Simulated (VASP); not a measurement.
# LiCd3 (Fm-3m) in VASP: a series of runs

LiCd3 is run at these levels: PBEsol; tasks: single point, relaxation of cell and atoms.

Program: VASP 6.6.1. These are calculated values, not measurements. Logs are shortened: lines on timing, memory, paths and dates and some standing lists are left out, and cuts for length are marked.

**1. The cell of the first run**

Symmetry: Fm-3m, No. 225, cubic system. The conventional cell has a = 6.721 Å, b = 6.721 Å, c = 6.721 Å, α = 90.00°, β = 90.00°, γ = 90.00°. Li (site symmetry m-3m) has 14 Cd at 2.91 to 3.36 Å within 3.8 Å. Cd (site symmetry -43m) has 4 Li at 2.91 Å and 10 Cd at 2.91 to 3.36 Å within 3.8 Å. Within 3.8 Å of Cd (site symmetry m-3m) lie 8 Cd at 2.91 Å and 6 Li at 3.36 Å.

**2. Single point, PBEsol**

INCAR reads:

```
SYSTEM = LiCd3
ALGO = Normal ; EDIFF = 1E-6
ENCUT = 520 ; GGA = PS
ISIF = 2 ; ISMEAR = 0
LASPH = .TRUE. ; LCHARG = .FALSE.
LREAL = .FALSE. ; LWAVE = .FALSE.
NBANDS = 28 ; NELM = 80
PREC = Accurate ; SIGMA = 0.1
```

KPOINTS reads:

```
k-points
0
G
  6 6 6
  0 0 0
```

POSCAR reads:

```
LiCd3
1.0
    0.0000000000      3.3602847921      3.3602847921
    3.3602847921      0.0000000000      3.3602847921
    3.3602847921      3.3602847921      0.0000000000
Li Cd
1 3
Direct
    0.0000000000      0.0000000000      0.0000000000
    0.2500000000      0.2500000000      0.2500000000
    0.7500000000      0.7500000000      0.7500000000
    0.5000000000      0.5000000000      0.5000000000
```

Potentials or basis: VASP PAW PBE potentials, release 64 (Li_sv, Cd).

The run is started by

```sh
> cat potpaw_PBE.64/Li_sv/POTCAR potpaw_PBE.64/Cd/POTCAR > POTCAR
> mpirun -np 1 vasp_std > vasp.out
```

OUTCAR:

```text
SYSTEM = LiCd3
   EDIFF = 1E-6
   ENCUT = 520
   GGA = PS
   ISIF = 2
   ISMEAR = 0
   LASPH = .TRUE.
   LREAL = .FALSE.
   NELM = 80
   PREC = Accurate

 ion  position               nearest neighbor table
   1  0.000  0.000  0.000-   3 2.91   3 2.91   3 2.91   2 2.91   3 2.91   2 2.91   2 2.91   2 2.91

   2  0.250  0.250  0.250-   1 2.91   1 2.91   1 2.91   1 2.91   4 2.91   4 2.91   4 2.91   4 2.91
                             3 3.36   3 3.36   3 3.36   3 3.36   3 3.36   3 3.36
   3  0.750  0.750  0.750-   4 2.91   4 2.91   4 2.91   1 2.91   4 2.91   1 2.91   1 2.91   1 2.91
                             2 3.36   2 3.36   2 3.36   2 3.36   2 3.36   2 3.36
   4  0.500  0.500  0.500-   2 2.91   2 2.91   2 2.91   2 2.91   3 2.91   3 2.91   3 2.91   3 2.91

  LATTYP: Found a face centered cubic cell.
 ALAT       =     6.7205695842

  Lattice vectors:

 A1 = (   0.0000000000,   3.3602847921,   3.3602847921)
 A2 = (   3.3602847921,   0.0000000000,   3.3602847921)
 A3 = (   3.3602847921,   3.3602847921,   0.0000000000)

Analysis of symmetry for initial positions (statically):
=====================================================================
 Subroutine PRICEL returns:
 Original cell was already a primitive cell.

 Routine SETGRP: Setting up the symmetry group for a
 face centered cubic supercell.

 Subroutine GETGRP returns: Found 48 space group operations
 (whereof 48 operations were pure point group operations)
 out of a pool of 48 trial point group operations.

The static configuration has the point symmetry O_h .

Analysis of symmetry for dynamics (positions and initial velocities):
=====================================================================
 Subroutine PRICEL returns:
 Original cell was already a primitive cell.

 Routine SETGRP: Setting up the symmetry group for a
 face centered cubic supercell.

 Subroutine GETGRP returns: Found 48 space group operations
 (whereof 48 operations were pure point group operations)
 out of a pool of 48 trial point group operations.

The dynamic configuration has the point symmetry O_h .

 Subroutine INISYM returns: Found 48 space group operations
 (whereof 48 operations are pure point group operations),
 and found     1 'primitive' translations

----------------------------------------------------------------------------------------

                                     Primitive cell

  volume of cell :      75.8854

[... 82 lines left out ...]
   NELM   =     80;   NELMIN=  2; NELMDL= -5     # of ELM steps
   EDIFF  = 0.1E-05   stopping-criterion for ELM
   LREAL  =      F    real-space projection
   EDIFFG = 0.1E-04   stopping-criterion for IOM
   NSW    =      0    number of steps for IOM
   IBRION =     -1    ionic relax: 0-MD 1-quasi-New 2-CG
   NFREE  =      0    steps in history (QN), initial steepest desc. (CG)
   ISIF   =      2    stress and relaxation
   ISYM   =      2    0-nonsym 1-usesym 2-fastsym
   POTIM  = 0.5000    time-step for ionic-motion
   TEBEG  =    0.0;   TEEND  =   0.0 temperature during run
   PSTRESS=    0.0 pullay stress
   NELECT =      39.0000    total number of electrons
   NUPDOWN=      -1.0000    fix difference up-down
   EMIN   =  10.00;   EMAX   =-10.00  energy-range for DOS
   EFERMI =   0.00;   METHOD = LEGACY
   ISMEAR =     0;   SIGMA  =   0.10  broadening in eV -4-tet -1-fermi 0-gaus
   EFERMI_NEDOS =   21; number of points for ismear=-14 and -15
   IALGO  =     38    algorithm
   IMIX   =      4    mixing-type and parameters
     AMIX     =   0.40;   BMIX     =  1.00
     AMIX_MAG =   1.60;   BMIX_MAG =  1.00
  volume/ion in A,a.u.               =      18.97       128.02
  Fermi-wavevector in a.u.,A,eV,Ry     =   1.311325  2.478045 23.396208  1.719573
  Thomas-Fermi vector in A             =   2.441794
   LORBIT       =      0    0 simple, 1 ext, 2 COOP (PROOUT), +10 PAW based schemes
   GGA     = PS    functional components
   LHFCALC =     F    Hartree Fock is set to
   AEXX    =    0.0000 exact exchange contribution
   IVDW    =     0    specifies the selected vdW correction
   LEPSILON=     F    determine dielectric tensor
   LRPA    =     F    only Hartree local field effects (RPA)
 non-spin polarized calculation
 Gauss-broadening in eV      SIGMA  =   0.10
  energy-cutoff  :      520.00
  volume of cell :       75.89
 maximum number of plane-waves:      2085
   NGX = 17   NGY = 17   NGZ = 17

 number of electron      38.9999995 magnetization

 Free energy of the ion-electron system (eV)
  ---------------------------------------------------
  ext. energy  EPLUGINS =         0.00000000
  ---------------------------------------------------
  free energy    TOTEN  =        -6.31418033 eV

  energy without entropy =       -6.30119536  energy(sigma->0) =       -6.30768785

 E-fermi :   2.7092     XC(G=0): -10.8142

 val. band max:        2.6642876100   @ k =   0.5000   0.1667   0.0000
 cond. band min:       2.7130250535   @ k =   0.3333   0.1667   0.0000
 fundamental gap:      0.0487374435
 Fermi energy:         2.7092105104

 k-point     1 :       0.0000    0.0000    0.0000
  band No.  band energies     occupation
      1     -43.2048      2.00000
      2      -6.8547      2.00000
      3      -6.8547      2.00000
      4      -6.5350      2.00000
      5      -6.5350      2.00000
      6      -6.5350      2.00000
[... 485 lines left out ...]
     27      12.5450      0.00000
     28      13.2409      0.00000

------------------------ aborting loop because EDIFF is reached ----------------------------------------

  FORCE on cell =-STRESS in cart. coord.  units (eV):
  Direction    XX          YY          ZZ          XY          YZ          ZX
  --------------------------------------------------------------------------------------
  -------------------------------------------------------------------------------------
  Total        0.1325251      0.1325251      0.1325251      0.0000000     -0.0000000      0.0000000
  in kB        2.7980188      2.7980188      2.7980188      0.0000000     -0.0000000      0.0000000
  external PRESSURE =       2.7980188 kB  Pullay stress =       0.0000000 kB

 VOLUME and BASIS-vectors are now :
 -----------------------------------------------------------------------------
  energy-cutoff  :      520.00
  volume of cell :       75.89
      direct lattice vectors                 reciprocal lattice vectors
     0.000000000  3.360284792  3.360284792    -0.148796912  0.148796912  0.148796912
     3.360284792  0.000000000  3.360284792     0.148796912 -0.148796912  0.148796912
     3.360284792  3.360284792  0.000000000     0.148796912  0.148796912 -0.148796912

 POSITION                                       TOTAL-FORCE (eV/Angst)
 -----------------------------------------------------------------------------------
      0.00000      0.00000      0.00000        -0.000000     -0.000000     -0.000000
      1.68014      1.68014      1.68014         0.000000      0.000000      0.000000
      5.04043      5.04043      5.04043        -0.000000      0.000000     -0.000000
      3.36028      3.36028      3.36028        -0.000000     -0.000000     -0.000000
 -----------------------------------------------------------------------------------
    total drift:                                0.000000      0.000000      0.000000

  FREE ENERGIE OF THE ION-ELECTRON SYSTEM (eV)
  ---------------------------------------------------
  free  energy   TOTEN  =        -6.3141803307 eV

  energy  without entropy=       -6.3011953614  energy(sigma->0) =       -6.30768785
```

stdout:

```text
POSCAR found type information on POSCAR LiCd
 POSCAR found :  2 types and       4 ions
 scaLAPACK will be used
 -----------------------------------------------------------------------------
|                                                                             |
|                                                                             |
|     You enforced a specific xc type in the INCAR file but a different       |
|     I HOPE YOU KNOW WHAT YOU ARE DOING!                                     |
|                                                                             |
 -----------------------------------------------------------------------------

 LDA part: xc-table for (Slater+PW92), standard interpolation
 POSCAR, INCAR and KPOINTS ok, starting setup
 FFT: planning ... GRIDC
 FFT: planning ... GRID_SOFT
 FFT: planning ... GRID
 WAVECAR not read
 entering main loop
```

Run time: 14 s. Hardware: 1 thread of Intel Xeon 6975P-C (Granite Rapids), shared host; peak memory 0.2 GiB.

What came out:

```
Free energy            : -6.3142 eV
Band gap on the k mesh : zero (an odd number of electrons rules out a gap without spin polarisation)
```

Caveat: the cutoff is under 1.25 times the usual one of these potentials, so pressure, stress and relaxed cells hold a basis-set (Pulay) error; the PAW data sets were made with another functional, which shifts forces and pressure a little.

**3. Relaxation of cell and atoms, PBEsol**

This run uses another cell than the first one, of 19.60 Å³/atom.

INCAR reads:

```
PREC = Accurate ; ENCUT = 600
EDIFF = 1E-6 ; ISMEAR = 0
SIGMA = 0.1 ; LREAL = F
LASPH = T ; NELM = 80
ALGO = Normal ; ISIF = 3
LWAVE = F ; LCHARG = F
GGA = PS ; IBRION = 2
NSW = 80 ; EDIFFG = -0.02
```

KPOINTS reads:

```
Automatic mesh
0
Gamma
  6 6 6
```

POSCAR reads:

```
LiCd3
1.0
    0.0000000000      3.3967109600      3.3967109600
    3.3967109600      0.0000000000      3.3967109600
    3.3967109600      3.3967109600      0.0000000000
Li Cd
1 3
Direct
    0.0000000000      0.0000000000      0.0000000000
    0.2500000000      0.2500000000      0.2500000000
    0.7500000000      0.7500000000      0.7500000000
    0.5000000000      0.5000000000      0.5000000000
```

Potentials or basis: VASP PAW PBE potentials, release 64 (Li_sv, Cd).

The run is started by

```sh
> cat potpaw_PBE.64/Li_sv/POTCAR potpaw_PBE.64/Cd/POTCAR > POTCAR
> mpirun -np 1 vasp_std > vasp.out
```

OUTCAR:

```text
PREC = Accurate
   ENCUT = 600
   EDIFF = 1E-6
   ISMEAR = 0
   LREAL = F
   LASPH = T
   NELM = 80
   ISIF = 3
   GGA = PS
   IBRION = 2
   NSW = 80
   EDIFFG = -0.02

 ion  position               nearest neighbor table
   1  0.000  0.000  0.000-   3 2.94   3 2.94   3 2.94   2 2.94   3 2.94   2 2.94   2 2.94   2 2.94

   2  0.250  0.250  0.250-   1 2.94   1 2.94   1 2.94   1 2.94   4 2.94   4 2.94   4 2.94   4 2.94
                             3 3.40   3 3.40   3 3.40   3 3.40   3 3.40   3 3.40
   3  0.750  0.750  0.750-   4 2.94   4 2.94   4 2.94   1 2.94   4 2.94   1 2.94   1 2.94   1 2.94
                             2 3.40   2 3.40   2 3.40   2 3.40   2 3.40   2 3.40
   4  0.500  0.500  0.500-   2 2.94   2 2.94   2 2.94   2 2.94   3 2.94   3 2.94   3 2.94   3 2.94

  LATTYP: Found a face centered cubic cell.
 ALAT       =     6.7934219200

  Lattice vectors:

 A1 = (   0.0000000000,   3.3967109600,   3.3967109600)
[... 181 lines left out ...]
  -------------------------------------------------------------------------------------
  Total       -0.6730780     -0.6730780     -0.6730780      0.0000000      0.0000000     -0.0000000
  in kB      -13.7584729    -13.7584729    -13.7584729      0.0000000      0.0000000     -0.0000000
  external PRESSURE =     -13.7584729 kB  Pullay stress =       0.0000000 kB
[... 63 lines left out ...]
--------------------------------------- Ionic step        3  -------------------------------------------

 number of electron      39.0000001 magnetization

 Free energy of the ion-electron system (eV)
  ---------------------------------------------------
  ext. energy  EPLUGINS =         0.00000000
  ---------------------------------------------------
  free energy    TOTEN  =        -6.31674902 eV

  energy without entropy =       -6.30347195  energy(sigma->0) =       -6.31011048

 E-fermi :   2.6846     XC(G=0): -10.7955

 val. band max:        2.6430425539   @ k =   0.5000   0.1667   0.0000
 cond. band min:       2.6847379686   @ k =   0.3333   0.1667   0.0000
 fundamental gap:      0.0416954147
 Fermi energy:         2.6846224213

 k-point     1 :       0.0000    0.0000    0.0000
  band No.  band energies     occupation
      1     -43.2337      2.00000
      2      -6.8653      2.00000
      3      -6.8653      2.00000
      4      -6.5480      2.00000
      5      -6.5480      2.00000
      6      -6.5480      2.00000
[... 436 lines left out ...]
  FREE ENERGIE OF THE ION-ELECTRON SYSTEM (eV)
  ---------------------------------------------------
  free  energy   TOTEN  =        -6.3167490215 eV

  energy  without entropy=       -6.3034719484  energy(sigma->0) =       -6.31011048

 reached required accuracy - stopping structural energy minimisation
```

OSZICAR:

```text
N       E                     dE             d eps       ncg     rms          rms(c)
DAV:   1     0.311483650597E+03    0.31148E+03   -0.21185E+04   736   0.187E+03
DAV:   2     0.376295339820E+01   -0.30772E+03   -0.30156E+03   736   0.453E+02
DAV:   3    -0.672533644330E+01   -0.10488E+02   -0.10441E+02  1082   0.907E+01
DAV:   4    -0.684639412059E+01   -0.12106E+00   -0.12105E+00   960   0.689E+00
[... 21 lines left out ...]
DAV:   1    -0.632514549001E+01   -0.86822E-02   -0.17057E-01   799   0.464E+00    0.653E-01
DAV:   2    -0.631728410173E+01    0.78614E-02   -0.25528E-02   820   0.184E+00    0.200E-01
DAV:   3    -0.631683537641E+01    0.44873E-03   -0.12362E-03   834   0.330E-01    0.157E-01
DAV:   4    -0.631674933839E+01    0.86038E-04   -0.12930E-04   814   0.871E-02    0.127E-02
DAV:   5    -0.631674902146E+01    0.31693E-06   -0.93719E-06   856   0.270E-02
   3 F= -.63167490E+01 E0= -.63101105E+01  d E =-.100806E-01
```

Run time: 34 s. Hardware: 1 thread of Intel Xeon 6975P-C (Granite Rapids), shared host; peak memory 0.26 GiB.

Results:

```
Free energy                           : -6.3167 eV
Relaxed volume                        : 19.04 Å³/atom
Relaxed cell                          : a = 4.758 Å, b = 4.758 Å, c = 4.758 Å, α = 60.00°, β = 60.00°, γ = 60.00°
Space group after relaxing (to 0.1 Å) : Fm-3m (No. 225)
Energy gained by relaxing             : 2.5 meV/atom
Ionic steps                           : 3
Pressure after relaxing               : -0.1 GPa
Band gap on the k mesh                : zero (an odd number of electrons rules out a gap without spin polarisation)
```

Step by step:
| step | energy change (eV) | largest force (eV/Å) | pressure (GPa) | volume (Å³) |
| --- | --- | --- | --- | --- |
| 1 | 0.0000 | 0.0000 | -1.38 | 78.38 |
| 2 | -0.0098 | 0.0000 | -0.23 | 76.49 |
| 3 | -0.0101 | 0.0000 | -0.09 | 76.17 |

Final structure:
```xyz
4
Lattice="0.0000 3.3645 3.3645 3.3645 0.0000 3.3645 3.3645 3.3645 0.0000" Properties=species:S:1:pos:R:3 pbc="T T T"
Li    0.0000    0.0000    0.0000
Cd    1.6822    1.6822    1.6822
Cd    5.0467    5.0467    5.0467
Cd    3.3645    3.3645    3.3645
```

Levels at points of the mesh, in eV from the Fermi level:
```
           k point  band 15  band 16  band 17  band 18  band 19  band 20  band 21  band 22  band 23
(0.00, 0.00, 0.00)    -8.26    -8.26    -8.26     2.31     2.51     2.51     2.51     3.32     3.32
(0.50, 0.00, 0.00)    -8.17    -8.17    -5.74    -5.17     1.35     1.35     1.94     2.23     2.23
(0.50, 0.50, 0.00)    -8.10    -8.10    -4.80    -4.36    -1.68    -1.68    -0.52     2.23     8.82
```

Caveat: the cutoff is under 1.25 times the usual one of these potentials, so pressure, stress and relaxed cells hold a basis-set (Pulay) error; the PAW data sets were made with another functional, which shifts forces and pressure a little.
